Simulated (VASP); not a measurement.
Runs of VASP 6.6.1 on Be15B8 (a cell with a defect). The cell holds a defect, 23 atoms: a = 6.636 Å, b = 6.636 Å, c = 6.636 Å, α = 60.00°, β = 60.00°, γ = 60.00°. 

```csv
cell,gap on the mesh (eV),pressure (GPa),largest force (eV/Å)
"Imm2, 8.98 Å³/atom",none,-9.0,0.82
"F-43m, 8.98 Å³/atom",none,-9.9,0.02
"Cm, 8.98 Å³/atom",none,-9.9,0.02
"Immm, 8.98 Å³/atom",none,(a),0.04
```

Alike in all rows: task single point; level PBE; potentials or basis VASP PAW PBE potentials, release 64 (Be, B); no spin polarisation; k mesh 3 × 3 × 3; cutoff (eV) 520; smearing methfessel-paxton 0.15 eV; the mesh is coarse, so values aren't converged.

Question: Fill in the values left out.

Answer: (a) -8.7.

Caveats: all runs use coarse meshes.

A gap of «none» marks a metal or a gap under the smearing width.

Time and hardware: 4 timed runs behind this (PBE single point; inputs of 23 atoms) needed 3.6 to 6.2 min of wall time each, on one MPI rank of Intel Xeon Platinum 8559C (Emerald Rapids). The hosts were shared with other jobs.
